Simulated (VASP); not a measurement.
# BAsO4: NMR shieldings, part 2 of 3

Aim: NMR shielding tensors and field gradients of BAsO4. The cell has space group I-4. The start is a cell from a database of measured crystal structures.

VASP 6.6.1, plane waves and PAW; the level of theory is named at each step.

So far. Step 2 (Ground state): The cell has a gap of 5.02 eV on this mesh and a pressure of +4.1 GPa, which holds the misfit of the given cell and coordinates with this functional, and any error of cutoff, mesh and data sets. Spin-orbit coupling is left out, which can shift or reorder these edges. Forces of up to 2.1 eV/Å remain in these settings, so the given coordinates are far from this level's minimum.

The database entry behind the starting cell is an old determination (1934), so it need not match the best structure at ambient conditions.

## Step 3: Shielding tensors

This step: chemical shifts by linear response (GIPAW), LDA; plane waves and PAW (As, O, B) (VASP 6.6.1).

LCHIMAG computes the induced currents by linear response. It needs tightly converged orbitals and a cutoff well above the default; LEFG adds the field gradients at no cost.

The input, INCAR:

```
SYSTEM = BAsO4
PREC = Accurate
ENCUT = 560
EDIFF = 1E-09
NELM = 100
ISMEAR = 0
SIGMA = 0.01
LREAL = .FALSE.
ALGO = Normal
GGA = CA
NBANDS = 22
LWAVE = .FALSE.
LCHARG = .FALSE.
KPAR = 2
LCHIMAG = .TRUE.
LEFG = .TRUE.
DQ = 0.001
ICHIBARE = 1
LNMR_SYM_RED = .TRUE.
```

The input, POSCAR:

```
BAsO4
1.0
   -2.2290000000      2.2290000000      3.3980000000
    2.2290000000     -2.2290000000      3.3980000000
    2.2290000000      2.2290000000     -3.3980000000
As O B
1 4 1
Direct
    0.0000000000      0.0000000000      0.0000000000
    0.0200000000      0.6000000000      0.9000000000
    0.8800000000      0.9800000000      0.5800000000
    0.7000000000      0.1200000000      0.1000000000
    0.4000000000      0.3000000000      0.4200000000
    0.7500000000      0.2500000000      0.5000000000
```

The input, KPOINTS:

```
Automatic mesh
0
Gamma
6 6 6
0 0 0
```

The projector-augmented-wave data sets are As, O and B (LDA family, release 64).

On the command line:

```sh
mpirun -np 2 vasp_std
```

What it wrote:

```text
[banner, memory and clock lines left out]
running    2 mpi-ranks, on    1 nodes
 distrk:  each k-point on    1 cores,    2 groups
 distr:  one band on    1 cores,    1 groups

 POSCAR found type information on POSCAR AsO B
 POSCAR found :  3 types and       6 ions
 LDA part: xc-table for (Slater(with rela. corr.)+CA(PZ))
 , standard interpolation
 POSCAR, INCAR and KPOINTS ok, starting setup
 FFT: planning ... GRIDC
 FFT: planning ... GRID_SOFT
 FFT: planning ... GRID
 WAVECAR not read
 entering main loop
       N       E                     dE             d eps       ncg     rms          rms(c)
DAV:   1     0.182208028786E+03    0.18221E+03   -0.18106E+04  1584   0.145E+03
DAV:   2    -0.407938717064E+02   -0.22300E+03   -0.21474E+03  2138   0.313E+02
DAV:   3    -0.511887441559E+02   -0.10395E+02   -0.10350E+02  2010   0.703E+01
DAV:   4    -0.512862923375E+02   -0.97548E-01   -0.97487E-01  1950   0.765E+00
DAV:   5    -0.512876261456E+02   -0.13338E-02   -0.13336E-02  1992   0.886E-01    0.165E+01
DAV:   6    -0.459109957724E+02    0.53766E+01   -0.17009E+01  1968   0.288E+01    0.615E+00
DAV:   7    -0.457970294023E+02    0.11397E+00   -0.81471E-01  2004   0.605E+00    0.310E+00
DAV:   8    -0.457203110027E+02    0.76718E-01   -0.92649E-02  2004   0.250E+00    0.423E-01
DAV:   9    -0.457167263879E+02    0.35846E-02   -0.15244E-02  1968   0.844E-01    0.184E-01
DAV:  10    -0.457165533307E+02    0.17306E-03   -0.92510E-04  1968   0.250E-01    0.961E-02
DAV:  11    -0.457165593279E+02   -0.59971E-05   -0.11054E-04  1908   0.766E-02    0.371E-02
DAV:  12    -0.457165616009E+02   -0.22730E-05   -0.18882E-05  1974   0.305E-02    0.440E-03
DAV:  13    -0.457165617527E+02   -0.15176E-06   -0.44996E-07  1932   0.535E-03    0.137E-03
DAV:  14    -0.457165617776E+02   -0.24897E-07   -0.83213E-08  1962   0.233E-03    0.623E-04
DAV:  15    -0.457165617773E+02    0.24238E-09   -0.16887E-08  1998   0.100E-03    0.217E-04
DAV:  16    -0.457165617776E+02   -0.27558E-09   -0.66396E-10  1350   0.198E-04
ion   1
     0.0000000    -0.0000000     0.0000000     0.4005734     0.0000000    -0.0000000
     0.0000490    -0.0000000     0.0000000     0.4005734     0.0000000    -0.0000000
     0.0000675    -0.0000000     0.0000000     0.4005734     0.0000000    -0.0000000
     0.0000929    -0.0000000     0.0000000     0.4005734     0.0000000    -0.0000000
     0.0001280    -0.0000000     0.0000000     0.4005734     0.0000000    -0.0000000

     0.0000000    -0.0000000    -0.0000000    18.0710228     0.0000000    -0.0000000
     0.0000490    -0.0000000    -0.0000000    18.0703202     0.0000000    -0.0000000
     0.0000675    -0.0000000    -0.0000000    18.0699212     0.0000000    -0.0000000
     0.0000929    -0.0000000    -0.0000000    18.0692714     0.0000000    -0.0000000
     0.0001280    -0.0000000    -0.0000000    18.0682182     0.0000000    -0.0000000

ion   2
     0.0000000     4.4023788     9.3394868     2.8709125   -29.4834413    -9.5131381
     0.0000293     4.4023788     9.3394867     2.8709125   -29.4834410    -9.5131380
     0.0000403     4.4023787     9.3394866     2.8709125   -29.4834408    -9.5131379
     0.0000555     4.4023787     9.3394865     2.8709124   -29.4834404    -9.5131378
     0.0000765     4.4023786     9.3394863     2.8709124   -29.4834396    -9.5131375

     0.0000000    11.6328372    27.4625324     9.5243970   -96.2103402   -31.4612252
     0.0000293    11.6328345    27.4625257     9.5243945   -96.2103153   -31.4612170
     0.0000403    11.6328327    27.4625211     9.5243928   -96.2102986   -31.4612115
     0.0000555    11.6328296    27.4625134     9.5243900   -96.2102701   -31.4612022
     0.0000765    11.6328244    27.4625004     9.5243852   -96.2102222   -31.4611864

ion   3
     0.0000000    -4.4023788    29.4834413     2.8709125     9.3394868     9.5131381
     0.0000293    -4.4023788    29.4834410     2.8709125     9.3394867     9.5131380
     0.0000403    -4.4023787    29.4834408     2.8709125     9.3394866     9.5131379
     0.0000555    -4.4023787    29.4834404     2.8709124     9.3394865     9.5131378
     0.0000765    -4.4023786    29.4834396     2.8709124     9.3394863     9.5131375

     0.0000000   -11.6328372    96.2103402     9.5243970    27.4625324    31.4612252
     0.0000293   -11.6328345    96.2103153     9.5243945    27.4625257    31.4612170
     0.0000403   -11.6328327    96.2102986     9.5243928    27.4625211    31.4612115
     0.0000555   -11.6328296    96.2102701     9.5243900    27.4625134    31.4612022
     0.0000765   -11.6328244    96.2102222     9.5243852    27.4625004    31.4611864

ion   4
     0.0000000     4.4023788    -9.3394868     2.8709125    29.4834413    -9.5131381
     0.0000293     4.4023788    -9.3394867     2.8709125    29.4834410    -9.5131380
     0.0000403     4.4023787    -9.3394866     2.8709125    29.4834408    -9.5131379
     0.0000555     4.4023787    -9.3394865     2.8709124    29.4834404    -9.5131378
     0.0000765     4.4023786    -9.3394863     2.8709124    29.4834396    -9.5131375

     0.0000000    11.6328372   -27.4625324     9.5243970    96.2103402   -31.4612252
     0.0000293    11.6328345   -27.4625257     9.5243945    96.2103153   -31.4612170
     0.0000403    11.6328327   -27.4625211     9.5243928    96.2102986   -31.4612115
     0.0000555    11.6328296   -27.4625134     9.5243900    96.2102701   -31.4612022
     0.0000765    11.6328244   -27.4625004     9.5243852    96.2102222   -31.4611864

ion   5
     0.0000000    -4.4023788   -29.4834413     2.8709125    -9.3394868     9.5131381
     0.0000293    -4.4023788   -29.4834410     2.8709125    -9.3394867     9.5131380
     0.0000403    -4.4023787   -29.4834408     2.8709125    -9.3394866     9.5131379
     0.0000555    -4.4023787   -29.4834404     2.8709124    -9.3394865     9.5131378
     0.0000765    -4.4023786   -29.4834396     2.8709124    -9.3394863     9.5131375

     0.0000000   -11.6328372   -96.2103402     9.5243970   -27.4625324    31.4612252
     0.0000293   -11.6328345   -96.2103153     9.5243945   -27.4625257    31.4612170
     0.0000403   -11.6328327   -96.2102986     9.5243928   -27.4625211    31.4612115
     0.0000555   -11.6328296   -96.2102701     9.5243900   -27.4625134    31.4612022
     0.0000765   -11.6328244   -96.2102222     9.5243852   -27.4625004    31.4611864

ion   6
     0.0000000    -0.0000000     0.0000000    -2.5534274    -0.0000000    -0.0000000
     0.0000257    -0.0000000     0.0000000    -2.5534274    -0.0000000    -0.0000000
     0.0000354    -0.0000000     0.0000000    -2.5534274    -0.0000000    -0.0000000
     0.0000487    -0.0000000     0.0000000    -2.5534274    -0.0000000    -0.0000000
[...]
RMM:   2    -0.109911107206E+03   -0.42375E+01   -0.13201E+01  3080   0.130E+01
RMM:   3    -0.110214641982E+03   -0.30353E+00   -0.56262E-01  3092   0.266E+00
RMM:   4    -0.110232677457E+03   -0.18035E-01   -0.48034E-02  3152   0.678E-01
RMM:   5    -0.110233786287E+03   -0.11088E-02   -0.19879E-03  3126   0.151E-01
RMM:   6    -0.110233846881E+03   -0.60594E-04   -0.15209E-04  3143   0.393E-02
RMM:   7    -0.110233852037E+03   -0.51553E-05   -0.99797E-06  3127   0.998E-03
RMM:   8    -0.110233852462E+03   -0.42550E-06   -0.10720E-06  2882   0.271E-03
RMM:   9    -0.110233852507E+03   -0.45154E-07   -0.81003E-08  2552   0.749E-04
RMM:  10    -0.110233852512E+03   -0.45538E-08   -0.10754E-08  1923   0.237E-04
RMM:  11    -0.110233852513E+03   -0.58606E-09   -0.10801E-09  1545   0.998E-05
BDIR= 3  IDIR= 1  IQ=  0
DAV:   1    -0.431229297365E+03   -0.43123E+03   -0.10678E-10  1140   0.800E-05
DAV:   2    -0.431229297365E+03    0.15461E-10   -0.76796E-12  1092   0.250E-05
       N       E                     dE             d eps       ncg     rms
RMM:   1    -0.105677970086E+03   -0.10568E+03   -0.14733E+02  2563   0.604E+01
RMM:   2    -0.109915580837E+03   -0.42376E+01   -0.13196E+01  3080   0.130E+01
RMM:   3    -0.110218628714E+03   -0.30305E+00   -0.56000E-01  3091   0.266E+00
RMM:   4    -0.110236746249E+03   -0.18118E-01   -0.48393E-02  3149   0.681E-01
RMM:   5    -0.110237870686E+03   -0.11244E-02   -0.20133E-03  3115   0.152E-01
RMM:   6    -0.110237932002E+03   -0.61317E-04   -0.15187E-04  3134   0.393E-02
RMM:   7    -0.110237937167E+03   -0.51651E-05   -0.99994E-06  3111   0.100E-02
RMM:   8    -0.110237937593E+03   -0.42611E-06   -0.10691E-06  2866   0.271E-03
RMM:   9    -0.110237937639E+03   -0.45080E-07   -0.80668E-08  2531   0.749E-04
RMM:  10    -0.110237937643E+03   -0.45259E-08   -0.10613E-08  1913   0.237E-04
RMM:  11    -0.110237937644E+03   -0.58729E-09   -0.10817E-09  1533   0.999E-05
BDIR= 3  IDIR= 1  IQ=  1
DAV:   1    -0.431230149962E+03   -0.43123E+03   -0.28553E-02  1710   0.105E+00
DAV:   2    -0.431230301743E+03   -0.15178E-03   -0.15178E-03  1998   0.265E-01
DAV:   3    -0.431230303050E+03   -0.13071E-05   -0.13071E-05  1860   0.232E-02
DAV:   4    -0.431230303082E+03   -0.31803E-07   -0.31807E-07  2004   0.345E-03
DAV:   5    -0.431230303083E+03   -0.10012E-08   -0.10152E-08  1592   0.524E-04
DAV:   6    -0.431230303083E+03   -0.61334E-10   -0.37288E-10  1428   0.125E-04
       N       E                     dE             d eps       ncg     rms
RMM:   1    -0.105681680511E+03   -0.10568E+03   -0.14735E+02  2564   0.604E+01
RMM:   2    -0.109919364459E+03   -0.42377E+01   -0.13190E+01  3080   0.130E+01
RMM:   3    -0.110222077808E+03   -0.30271E+00   -0.55885E-01  3092   0.266E+00
RMM:   4    -0.110240152422E+03   -0.18075E-01   -0.48277E-02  3150   0.681E-01
RMM:   5    -0.110241273849E+03   -0.11214E-02   -0.20088E-03  3124   0.152E-01
RMM:   6    -0.110241335020E+03   -0.61172E-04   -0.15126E-04  3140   0.393E-02
RMM:   7    -0.110241340182E+03   -0.51617E-05   -0.99862E-06  3124   0.100E-02
RMM:   8    -0.110241340609E+03   -0.42686E-06   -0.10736E-06  2884   0.272E-03
RMM:   9    -0.110241340654E+03   -0.45026E-07   -0.80700E-08  2550   0.749E-04
RMM:  10    -0.110241340659E+03   -0.45457E-08   -0.10722E-08  1927   0.237E-04
RMM:  11    -0.110241340659E+03   -0.58294E-09   -0.10747E-09  1544   0.995E-05
BDIR= 3  IDIR= 2  IQ= -1
DAV:   1    -0.431228327780E+03   -0.43123E+03   -0.28781E-02  1722   0.105E+00
DAV:   2    -0.431228478045E+03   -0.15027E-03   -0.15027E-03  1968   0.264E-01
DAV:   3    -0.431228479314E+03   -0.12688E-05   -0.12688E-05  1910   0.230E-02
DAV:   4    -0.431228479343E+03   -0.28556E-07   -0.28569E-07  1986   0.338E-03
DAV:   5    -0.431228479343E+03   -0.85595E-09   -0.85187E-09  1602   0.494E-04
       N       E                     dE             d eps       ncg     rms
RMM:   1    -0.106037309622E+03   -0.10604E+03   -0.15041E+02  2548   0.605E+01
RMM:   2    -0.110224803960E+03   -0.41875E+01   -0.12115E+01  3076   0.130E+01
RMM:   3    -0.110547940773E+03   -0.32314E+00   -0.56749E-01  3096   0.270E+00
RMM:   4    -0.110566017619E+03   -0.18077E-01   -0.46507E-02  3149   0.687E-01
RMM:   5    -0.110567220408E+03   -0.12028E-02   -0.22214E-03  3135   0.158E-01
RMM:   6    -0.110567288835E+03   -0.68427E-04   -0.17503E-04  3139   0.407E-02
RMM:   7    -0.110567294607E+03   -0.57715E-05   -0.10500E-05  3130   0.101E-02
RMM:   8    -0.110567295047E+03   -0.44000E-06   -0.11211E-06  2863   0.272E-03
RMM:   9    -0.110567295098E+03   -0.51259E-07   -0.88703E-08  2516   0.760E-04
RMM:  10    -0.110567295102E+03   -0.46769E-08   -0.13297E-08  1978   0.235E-04
RMM:  11    -0.110567295103E+03   -0.43370E-09   -0.59402E-10  1524   0.890E-05
BDIR= 3  IDIR= 2  IQ=  0
DAV:   1    -0.431229297365E+03   -0.43123E+03   -0.10698E-10  1140   0.800E-05
DAV:   2    -0.431229297365E+03    0.43030E-10   -0.81220E-12  1092   0.250E-05
       N       E                     dE             d eps       ncg     rms
RMM:   1    -0.106035020922E+03   -0.10604E+03   -0.15039E+02  2548   0.605E+01
RMM:   2    -0.110221970968E+03   -0.41870E+01   -0.12116E+01  3076   0.130E+01
RMM:   3    -0.110545185017E+03   -0.32321E+00   -0.56812E-01  3096   0.270E+00
RMM:   4    -0.110563229451E+03   -0.18044E-01   -0.46321E-02  3145   0.686E-01
RMM:   5    -0.110564430867E+03   -0.12014E-02   -0.22195E-03  3123   0.158E-01
RMM:   6    -0.110564500271E+03   -0.69404E-04   -0.17791E-04  3134   0.411E-02
RMM:   7    -0.110564506091E+03   -0.58206E-05   -0.10490E-05  3114   0.101E-02
RMM:   8    -0.110564506531E+03   -0.44019E-06   -0.11224E-06  2849   0.272E-03
RMM:   9    -0.110564506582E+03   -0.51055E-07   -0.87652E-08  2494   0.758E-04
RMM:  10    -0.110564506587E+03   -0.46655E-08   -0.13157E-08  1967   0.235E-04
RMM:  11    -0.110564506588E+03   -0.44290E-09   -0.60857E-10  1513   0.893E-05
BDIR= 3  IDIR= 2  IQ=  1
DAV:   1    -0.431229950882E+03   -0.43123E+03   -0.28780E-02  1716   0.105E+00
DAV:   2    -0.431230101151E+03   -0.15027E-03   -0.15027E-03  1974   0.264E-01
DAV:   3    -0.431230102420E+03   -0.12688E-05   -0.12688E-05  1904   0.230E-02
DAV:   4    -0.431230102449E+03   -0.28487E-07   -0.28570E-07  1992   0.338E-03
DAV:   5    -0.431230102449E+03   -0.90597E-09   -0.85268E-09  1590   0.494E-04
       N       E                     dE             d eps       ncg     rms
RMM:   1    -0.106032126394E+03   -0.10603E+03   -0.15038E+02  2548   0.605E+01
RMM:   2    -0.110218483287E+03   -0.41864E+01   -0.12116E+01  3076   0.130E+01
RMM:   3    -0.110541738295E+03   -0.32326E+00   -0.56837E-01  3096   0.270E+00
RMM:   4    -0.110559797603E+03   -0.18059E-01   -0.46423E-02  3150   0.686E-01
RMM:   5    -0.110560990547E+03   -0.11929E-02   -0.21915E-03  3133   0.157E-01
RMM:   6    -0.110561059553E+03   -0.69006E-04   -0.17794E-04  3141   0.411E-02
RMM:   7    -0.110561065386E+03   -0.58331E-05   -0.10492E-05  3131   0.101E-02
RMM:   8    -0.110561065827E+03   -0.44053E-06   -0.11225E-06  2866   0.272E-03
RMM:   9    -0.110561065878E+03   -0.51394E-07   -0.88957E-08  2515   0.761E-04
RMM:  10    -0.110561065883E+03   -0.47134E-08   -0.13421E-08  1980   0.235E-04
RMM:  11    -0.110561065883E+03   -0.43352E-09   -0.58623E-10  1520   0.882E-05
       N       E                     dE             d eps       ncg     rms
RLQ:   1    -0.152944501112E+01   -0.15294E+01   -0.31543E+00  2692   0.753E+00
RLQ:   2    -0.160865224331E+01   -0.79207E-01   -0.19707E-01  3095   0.141E+00
RLQ:   3    -0.161278878714E+01   -0.41365E-02   -0.66367E-03  3057   0.269E-01
RLQ:   4    -0.161304848742E+01   -0.25970E-03   -0.69959E-04  3126   0.751E-02
RLQ:   5    -0.161307102722E+01   -0.22540E-04   -0.35610E-05  3045   0.172E-02
RLQ:   6    -0.161307256148E+01   -0.15343E-05   -0.45312E-06  2935   0.495E-03
RLQ:   7    -0.161307268333E+01   -0.12185E-06   -0.19563E-07  2639   0.117E-03
RLQ:   8    -0.161307269358E+01   -0.10250E-07   -0.25807E-08  2309   0.370E-04
RLQ:   9    -0.161307269479E+01   -0.12045E-08   -0.22232E-09  1637   0.128E-04
RLQ:  10    -0.161307269491E+01   -0.12464E-09   -0.30139E-10  1393   0.739E-05
```

Wall time 37 min (2 MPI ranks of AMD EPYC 7R43, shared host); peak memory 0.79 GiB; 73 min of CPU time.

(Continued in part 3 of 3.)

[Lines on the potential files, build, host, timing and source positions are cut from VASP's logs without a mark.]

[Logs are printed without paths, hosts, clocks, repeated set-up lines and the standing remarks that a program may print on its own settings, such as how far it seeks lower states.]

[Hosts, paths, dates, database ids (printed as entryN), source tags and the programs' standing remarks are cut or masked in the printed files.]
